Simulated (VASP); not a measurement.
# Vibrations of GaGeTe at several levels of theory, part 3 of 3

Aim: the vibrations of GaGeTe at the zone centre, at several levels of theory. The starting structure is a computed structure from the Materials Project.

VASP 6.6.1.

Results so far: LDA A1g (3) 285.2 cm⁻¹; LDA at the given cell A1g (3) 285.4 cm⁻¹.

### 4. Modes with PBEsol

Level of this step: PBEsol; plane waves and PAW (Te, Ge_d, Ga_d) (VASP).

PBEsol restores the gradient expansion of exchange and is tuned for the cells of solids. The cell comes from a relaxation at this level, not shown (164.51 Å³).

Contents of INCAR:

```
SYSTEM = GaGeTe
PREC = Accurate
ENCUT = 450
EDIFF = 1E-08
NELM = 100
ISMEAR = 0
SIGMA = 0.03
LREAL = .FALSE.
ALGO = Normal
GGA = PS
NBANDS = 40
LORBIT = 11
LWAVE = .FALSE.
LCHARG = .FALSE.
KPAR = 8
IBRION = 6
NFREE = 2
POTIM = 0.015
NSW = 1
ISIF = 2
```

Contents of POSCAR:

```
GaGeTe
1.0
   -4.0532311221      0.0000000000      0.0000000000
    2.0266155610     -3.5102011191      0.0000000000
    2.0266155610      1.1700670397     11.5625619721
Te Ge Ga
2 2 2
Direct
    0.7640638519      0.8820319259      0.6460957779
    0.2359361481      0.1179680741      0.3539042221
    0.3561964088      0.6780982045      0.0342946133
    0.6438035912      0.3219017955      0.9657053867
    0.4962117067      0.7481058534      0.2443175600
    0.5037882933      0.2518941466      0.7556824400
```

Contents of KPOINTS:

```
Automatic mesh
0
Gamma
6 6 6
0 0 0
```

PAW data sets: Te, Ge_d and Ga_d (PBE family, release 64).

Launch:

```sh
$ mpirun -np 8 vasp_std
```

The log of the run:

```text
[banner, memory and clock lines left out]
running    8 mpi-ranks, on    1 nodes
[...]
[... a notice as in an earlier step ...]

|                                                                             |
|               ----> ADVICE to this user running VASP <----                  |
|                                                                             |
|     You enforced a specific xc type in the INCAR file but a different       |
|     [... a line on the potential file left out ...]
|     I HOPE YOU KNOW WHAT YOU ARE DOING!                                     |
|                                                                             |

 LDA part: xc-table for (Slater+PW92), standard interpolation
 POSCAR, INCAR and KPOINTS ok, starting setup
[...]
entering main loop
       N       E                     dE             d eps       ncg     rms          rms(c)
DAV:   1     0.591177171003E+03    0.59118E+03   -0.29095E+04  3008   0.282E+03
DAV:   2     0.874791247098E+02   -0.50370E+03   -0.48562E+03  2616   0.809E+02
[...]
DAV:   4    -0.250566863778E+02   -0.65355E+01   -0.65128E+01  3024   0.591E+01
[...]
DAV:  19    -0.248381112836E+02   -0.68518E-07   -0.11740E-08  1904   0.823E-04    0.409E-04
DAV:  20    -0.248381113187E+02   -0.35092E-07   -0.56296E-09  1840   0.515E-04    0.200E-04
DAV:  21    -0.248381113145E+02    0.41819E-08   -0.15718E-09  1664   0.330E-04
   1 F= -.24838111E+02 E0= -.24838064E+02  d E =-.950685E-04
[... from here on, the cycles between the ionic steps are left out ...]
   2 F= -.24837498E+02 E0= -.24837451E+02  d E =-.951969E-04
   3 F= -.24837498E+02 E0= -.24837451E+02  d E =-.952017E-04
   4 F= -.24837377E+02 E0= -.24837332E+02  d E =-.896856E-04
   5 F= -.24837405E+02 E0= -.24837355E+02  d E =-.991949E-04
   6 F= -.24836962E+02 E0= -.24836914E+02  d E =-.957511E-04
   7 F= -.24836949E+02 E0= -.24836901E+02  d E =-.957242E-04
   8 F= -.24836762E+02 E0= -.24836755E+02  d E =-.125505E-04
   9 F= -.24836895E+02 E0= -.24836820E+02  d E =-.148939E-03
  10 F= -.24837521E+02 E0= -.24837473E+02  d E =-.953200E-04
  11 F= -.24837514E+02 E0= -.24837466E+02  d E =-.953054E-04
  12 F= -.24836684E+02 E0= -.24836626E+02  d E =-.114887E-03
  13 F= -.24836623E+02 E0= -.24836586E+02  d E =-.752231E-04
 Finite differences progress:
  Degree of freedom:   6/  6
  Displacement:        2/  2
  Total:              12/ 12
```

Elapsed: 8.5 min, on 8 MPI ranks of Intel Xeon Platinum 8259CL at 2.50GHz (Skylake/Cascade Lake), shared host; peak memory 7.6 GiB.

OUTCAR, selected parts (step 4):

```text
  Total       -0.1085133     -0.1085133      0.1231902     -0.0000000      0.0000000     -0.0000000
  in kB       -1.0568322     -1.0568322      1.1997734     -0.0000000      0.0000000     -0.0000000
  external PRESSURE =      -0.3046303 kB  Pullay stress =       0.0000000 kB

 POSITION                                       TOTAL-FORCE (eV/Angst)
 -----------------------------------------------------------------------------------
     -0.00000     -2.34013      7.47052         0.000000      0.000000     -0.001787
     -0.00000     -0.00000      4.09204         0.000000      0.000000     -0.089404
      0.00000     -2.34013      0.39653         0.000000      0.000000     -0.097591
     -0.00000      0.00000     11.16603         0.000000      0.000000     -0.007905
     -0.00000     -2.34013      2.80994        -0.000000     -0.000000      0.198521
     -0.00000      0.00000      8.73763         0.000000      0.000000     -0.001834
 -----------------------------------------------------------------------------------
    total drift:                               -0.000037     -0.000022      0.000183

  FREE ENERGIE OF THE ION-ELECTRON SYSTEM (eV)
  ---------------------------------------------------
  free  energy   TOTEN  =       -24.8366231821 eV

  energy  without entropy=      -24.8365479590  energy(sigma->0) =      -24.83658557

[... 1 part as in an earlier step ...]

[... 2 further parts left out ...]
[key lines of the parts left out:]
E-fermi :   4.8789
```

With PBEsol the compared modes are at the top A1g (3) 281.5, Eg (2) 273.6 cm⁻¹, at the bottom Eu 52.5, Eg (1) 39.4 cm⁻¹, with 4 more of the listed ones between; the largest shift among the levels compared is -5.6 cm⁻¹, in A2u (2), from LDA.

### 5. Modes with PBE

PBE, the usual starting point, adds the gradient of the density. The cell comes from a relaxation at this level, not shown (179.55 Å³).

Edit INCAR of step 4 so:

```diff
@@ -9,3 +9,3 @@
 ALGO = Normal
-GGA = PS
+GGA = PE
 NBANDS = 40
```

Contents of POSCAR:

```
GaGeTe
1.0
   -4.1218173431      0.0000000000      0.0000000000
    2.0609086715     -3.5695985289      0.0000000000
    2.0609086715      1.1898661763     12.2034783571
Te Ge Ga
2 2 2
Direct
    0.7737267439      0.8868633719      0.6605901159
    0.2262732561      0.1131366281      0.3394098841
    0.3552651930      0.6776325965      0.0328977895
    0.6447348070      0.3223674035      0.9671022105
    0.4901679532      0.7450839766      0.2352519298
    0.5098320468      0.2549160234      0.7647480702
```

KPOINTS is that of step 4.

Launch:

```sh
$ mpirun -np 8 vasp_std
```

The log of the run:

```text
[banner, memory and clock lines left out]
running    8 mpi-ranks, on    1 nodes
[...]
[... a notice as in an earlier step ...]

 LDA part: xc-table for (Slater+PW92), standard interpolation
 POSCAR, INCAR and KPOINTS ok, starting setup
[...]
entering main loop
       N       E                     dE             d eps       ncg     rms          rms(c)
DAV:   1     0.596825510726E+03    0.59683E+03   -0.29302E+04  3008   0.275E+03
DAV:   2     0.904177242302E+02   -0.50641E+03   -0.48769E+03  2592   0.800E+02
DAV:   3    -0.160464288208E+02   -0.10646E+03   -0.10490E+03  3000   0.201E+02
DAV:   4    -0.226103897421E+02   -0.65640E+01   -0.65416E+01  3048   0.586E+01
[...]
DAV:  19    -0.225618861301E+02   -0.24074E-07   -0.26035E-09  1776   0.339E-04    0.237E-04
DAV:  20    -0.225618861093E+02    0.20802E-07   -0.75456E-10  1800   0.267E-04    0.583E-05
DAV:  21    -0.225618861090E+02    0.26921E-09   -0.20854E-10  1784   0.121E-04
   1 F= -.22561886E+02 E0= -.22561885E+02  d E =-.192732E-05
[... from here on, the cycles between the ionic steps are left out ...]
   2 F= -.22561326E+02 E0= -.22561325E+02  d E =-.193111E-05
   3 F= -.22561327E+02 E0= -.22561326E+02  d E =-.193145E-05
   4 F= -.22561218E+02 E0= -.22561217E+02  d E =-.151056E-05
   5 F= -.22561195E+02 E0= -.22561194E+02  d E =-.242838E-05
   6 F= -.22560808E+02 E0= -.22560807E+02  d E =-.197708E-05
   7 F= -.22560801E+02 E0= -.22560800E+02  d E =-.197554E-05
   8 F= -.22560597E+02 E0= -.22560597E+02  d E =-.254387E-07
   9 F= -.22560644E+02 E0= -.22560627E+02  d E =-.353161E-04
  10 F= -.22561328E+02 E0= -.22561327E+02  d E =-.194121E-05
  11 F= -.22561338E+02 E0= -.22561337E+02  d E =-.194047E-05
  12 F= -.22560527E+02 E0= -.22560526E+02  d E =-.340697E-05
  13 F= -.22560541E+02 E0= -.22560540E+02  d E =-.106014E-05
 Finite differences progress:
  Degree of freedom:   6/  6
  Displacement:        2/  2
  Total:              12/ 12
```

Elapsed: 12 min, on 8 MPI ranks; peak memory 8.4 GiB.

From OUTCAR (step 5):

```text
  Total       -0.0860052     -0.0860052      0.1316789     -0.0000000     -0.0000000     -0.0000000
  in kB       -0.7674385     -0.7674385      1.1749925     -0.0000000     -0.0000000     -0.0000000
  external PRESSURE =      -0.1199615 kB  Pullay stress =       0.0000000 kB

 POSITION                                       TOTAL-FORCE (eV/Angst)
 -----------------------------------------------------------------------------------
     -0.00000     -2.37973      8.06150        -0.000000     -0.000000      0.001264
     -0.00000     -0.00000      4.14198         0.000000     -0.000000     -0.088042
     -0.00000     -2.37973      0.40147         0.000000     -0.000000     -0.090272
     -0.00000     -0.00000     11.80201         0.000000     -0.000000     -0.005927
     -0.00000     -2.37973      2.85589        -0.000000      0.000000      0.181913
     -0.00000      0.00000      9.33259        -0.000000     -0.000000      0.001063
 -----------------------------------------------------------------------------------
    total drift:                                0.000036      0.000022      0.000541

  FREE ENERGIE OF THE ION-ELECTRON SYSTEM (eV)
  ---------------------------------------------------
  free  energy   TOTEN  =       -22.5605405752 eV

  energy  without entropy=      -22.5605395151  energy(sigma->0) =      -22.56054005

[... 1 part as in an earlier step ...]

[... 2 further parts left out ...]
[key lines of the parts left out:]
E-fermi :   3.9851
```

With PBE the compared modes are at the top A1g (3) 277.2, Eg (2) 263.6 cm⁻¹, at the bottom Eu 54.4, Eg (1) 36.9 cm⁻¹, with 4 more of the listed ones between; the largest shift among the levels compared is -16.0 cm⁻¹, in A2u (2), from LDA.

### 6. Modes with PBEsol + D3(BJ)

D3 with Becke-Johnson damping keeps a finite attraction at short range. The cell comes from a relaxation at this level, not shown (155.91 Å³).

Edit INCAR of step 5 so:

```diff
@@ -9,3 +9,4 @@
 ALGO = Normal
-GGA = PE
+GGA = PS
+IVDW = 12
 NBANDS = 40
```

Contents of POSCAR:

```
GaGeTe
1.0
   -4.0066060393      0.0000000000      0.0000000000
    2.0033030197     -3.4698226130      0.0000000000
    2.0033030197      1.1566075377     11.2148489085
Te Ge Ga
2 2 2
Direct
    0.7577881396      0.8788940698      0.6366822094
    0.2422118604      0.1211059302      0.3633177906
    0.3567897198      0.6783948599      0.0351845797
    0.6432102802      0.3216051401      0.9648154203
    0.4998878488      0.7499439244      0.2498317732
    0.5001121512      0.2500560756      0.7501682268
```

KPOINTS is that of step 5.

Launch:

```sh
$ mpirun -np 8 vasp_std
```

The log of the run:

```text
[banner, memory and clock lines left out]
running    8 mpi-ranks, on    1 nodes
[...]
[... a notice as in an earlier step ...]

 [... a notice as in an earlier step ...]

 LDA part: xc-table for (Slater+PW92), standard interpolation
 POSCAR, INCAR and KPOINTS ok, starting setup
[...]
entering main loop
       N       E                     dE             d eps       ncg     rms          rms(c)
DAV:   1     0.596588794389E+03    0.59659E+03   -0.28916E+04  2992   0.290E+03
DAV:   2     0.879646135926E+02   -0.50862E+03   -0.48986E+03  2648   0.806E+02
DAV:   3    -0.184933310256E+02   -0.10646E+03   -0.10423E+03  3032   0.204E+02
DAV:   4    -0.250424581256E+02   -0.65491E+01   -0.65298E+01  3032   0.595E+01
[...]
DAV:  19    -0.247846898523E+02   -0.10197E-06   -0.26001E-08  2488   0.109E-03    0.250E-04
DAV:  20    -0.247846898675E+02   -0.15216E-07   -0.25362E-09  1688   0.348E-04    0.133E-04
DAV:  21    -0.247846898622E+02    0.53533E-08   -0.68355E-10  1624   0.237E-04
   1 F= -.26676850E+02 E0= -.26676741E+02  d E =-.216289E-03
[... from here on, the cycles between the ionic steps are left out ...]
   2 F= -.26676185E+02 E0= -.26676077E+02  d E =-.215610E-03
   3 F= -.26676185E+02 E0= -.26676077E+02  d E =-.215611E-03
   4 F= -.26676074E+02 E0= -.26675966E+02  d E =-.216662E-03
   5 F= -.26676057E+02 E0= -.26675949E+02  d E =-.215959E-03
   6 F= -.26675623E+02 E0= -.26675520E+02  d E =-.206239E-03
   7 F= -.26675613E+02 E0= -.26675510E+02  d E =-.206235E-03
   8 F= -.26675434E+02 E0= -.26675320E+02  d E =-.227499E-03
   9 F= -.26675417E+02 E0= -.26675310E+02  d E =-.214607E-03
  10 F= -.26676219E+02 E0= -.26676111E+02  d E =-.215721E-03
  11 F= -.26676220E+02 E0= -.26676112E+02  d E =-.215720E-03
  12 F= -.26675303E+02 E0= -.26675195E+02  d E =-.214546E-03
  13 F= -.26675293E+02 E0= -.26675179E+02  d E =-.227051E-03
 Finite differences progress:
  Degree of freedom:   6/  6
  Displacement:        2/  2
  Total:              12/ 12
```

It took 8.6 min on 8 MPI ranks; peak memory 7.2 GiB.

OUTCAR, selected parts (step 6):

```text
 Edisp (eV)   -1.89227

 Edisp (eV)   -1.89206

  Total      -0.11610    -0.11610     0.12161     0.00000     0.00000     0.00000
  in kB      -1.19304    -1.19304     1.24965     0.00000     0.00000     0.00000
  external pressure =       -0.38 kB  Pullay stress =        0.00 kB

 POSITION                                       TOTAL-FORCE (eV/Angst)
 -----------------------------------------------------------------------------------
      0.00000     -2.31322      7.14029        -0.000000     -0.000000     -0.001379
      0.00000      0.00000      4.07455        -0.000000     -0.000000     -0.093166
      0.00000     -2.31322      0.39459        -0.000000     -0.000000     -0.103880
      0.00000      0.00000     10.82026        -0.000000     -0.000000     -0.010345
      0.00000     -2.31322      2.78683         0.000000      0.000000      0.209341
      0.00000      0.00000      8.41302        -0.000000     -0.000000     -0.000571
 -----------------------------------------------------------------------------------
    total drift:                               -0.000039     -0.000024     -0.000759

  FREE ENERGIE OF THE ION-ELECTRON SYSTEM (eV)
  ---------------------------------------------------
  free  energy   TOTEN  =       -26.6752927635 eV

  energy  without entropy=      -26.6750657121  energy(sigma->0) =      -26.67517924

[... 1 part as in an earlier step ...]

[... 2 further parts left out ...]
[key lines of the parts left out:]
E-fermi :   5.4913
```

With PBEsol + D3(BJ) the compared modes are at the top A1g (3) 295.3, Eg (2) 282.6 cm⁻¹, at the bottom Eu 51.7, Eg (1) 41.6 cm⁻¹, with 4 more of the listed ones between; the largest shift among the levels compared is +10.1 cm⁻¹, in A1g (3), from LDA.

### 7. The runs compared

```csv
run,A1g (3),Eg (2),A2u (2),A1g (2),A2u (1),A1g (1),Eu,Eg (1),core minutes
LDA,285.2,279.0,271.7,197.8,140.8,77.2,53.5,40.0,59.6
LDA at the given cell,285.4,268.3,265.0,200.2,137.0,68.3,53.3,37.7,66.7
PBEsol,281.5,273.6,266.1,198.4,138.1,74.4,52.5,39.4,68.3
PBE,277.2,263.6,255.7,197.2,132.8,68.2,54.4,36.9,93.7
PBEsol + D3(BJ),295.3,282.6,274.9,205.3,142.4,85.0,51.7,41.6,68.7
```

Modes are in cm⁻¹, degenerate ones as one, matched between runs by symmetry and order. A number in brackets counts the listed modes of one symmetry from the lowest. The symmetry labels come from an automatic analysis and can be wrong where levels nearly coincide. Levels within 1 cm⁻¹ of another in the first run are left out, since their labels are uncertain. Core minutes are wall time times ranks of the run shown, on a shared host.

### 8. What came out

| Quantity | Value |
| --- | --- |
| A1g (3), LDA | 285.2 cm⁻¹ |
| Eg (1), LDA | 40.0 cm⁻¹ |
| A1g (3), LDA at the given cell | 285.4 cm⁻¹ |
| Eg (1), LDA at the given cell | 37.7 cm⁻¹ |
| A1g (3), PBEsol | 281.5 cm⁻¹ |
| Eg (1), PBEsol | 39.4 cm⁻¹ |
| A1g (3), PBE | 277.2 cm⁻¹ |
| Eg (1), PBE | 36.9 cm⁻¹ |
| A1g (3), PBEsol + D3(BJ) | 295.3 cm⁻¹ |
| Eg (1), PBEsol + D3(BJ) | 41.6 cm⁻¹ |

What this shows: Among the runs matched mode by mode, on the cells relaxed at each level, the A1g (3) mode of GaGeTe, the highest of the listed ones in the run with LDA, lies between 277 cm⁻¹ (PBE) and 295 cm⁻¹ (PBEsol + D3(BJ)). Among the runs matched mode by mode, on the cells relaxed at each level, the Eg (1) mode of GaGeTe, the lowest of the listed ones in the run with LDA, lies between 36.9 cm⁻¹ (PBE) and 41.6 cm⁻¹ (PBEsol + D3(BJ)). Taking the given cell, +8.5 % in volume, instead of the one relaxed with LDA moves Eg (2) by -10.7 cm⁻¹. The edges differ by a +1.3 %, b +1.3 % and c +5.8 %. The bonds form layers, and most of these levels lack the dispersion that acts between them, which bears on the cells and on modes in which layers move against each other. The mesh isn't converged: on an 8×8×8 mesh, in a run told elsewhere, A1g (3) with LDA is 290.0 cm⁻¹ in place of 285.2. The runs with LDA, PBEsol and PBEsol + D3(BJ) have no gap or one under 0.08 eV; such runs hang more on mesh and smearing, and if the crystal is a semiconductor, they miss the splitting by its long-range field. The relaxed cells differ from the given one by up to 7 % along an edge (PBEsol + D3(BJ)), so the modes are those of cells that far off. The frequencies are harmonic. Further runs on this material are not shown.

[Lines on the potential files, build, host, timing and source positions are cut from VASP's logs without a mark.]

[Logs are printed without paths, hosts, clocks, repeated set-up lines and the standing remarks that a program may print on its own settings, such as how far it seeks lower states.]

[Hosts, paths, dates, database ids (printed as entryN), source tags and the programs' standing remarks are cut or masked in the printed files.]
